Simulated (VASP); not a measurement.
Computed with rev-vdW-DF2, VASP's PBE PAW potentials (set 64) (plane waves; VASP). For the first row: Numerical set-up: 520 eV cut-off, 8×8×8 Γ-centred mesh, first-order Methfessel-Paxton smearing of 0.10 eV, potentials Cu Au.

```json
[
 {"system": "Cu₃Au (L1_2)", "energy (eV/atom)": "-1.2090"},
 {"system": "Cu (fcc)", "energy (eV/atom)": "-1.2109"},
 {"system": "Au (fcc)", "energy (eV/atom)": "-1.0241"}
]
```

The references are the elements' solids at the same level; no temperature or zero-point terms are added.  Spin-orbit coupling is left out; its effect on gold's energy largely cancels between the alloy and solid gold.

Question: What is the formation energy per atom of Cu3Au?

Answer: The references average (3×(-1.2109) + 1×(-1.0241))/4 = -1.1642 eV, so the formation energy is -1.2090 − (-1.1642) = -0.045 eV/atom. Measured: -0.074 eV/atom at 320 K (as given by Niraj K. Nepal et al., Physical Review B (2019), arXiv:1905.09348).
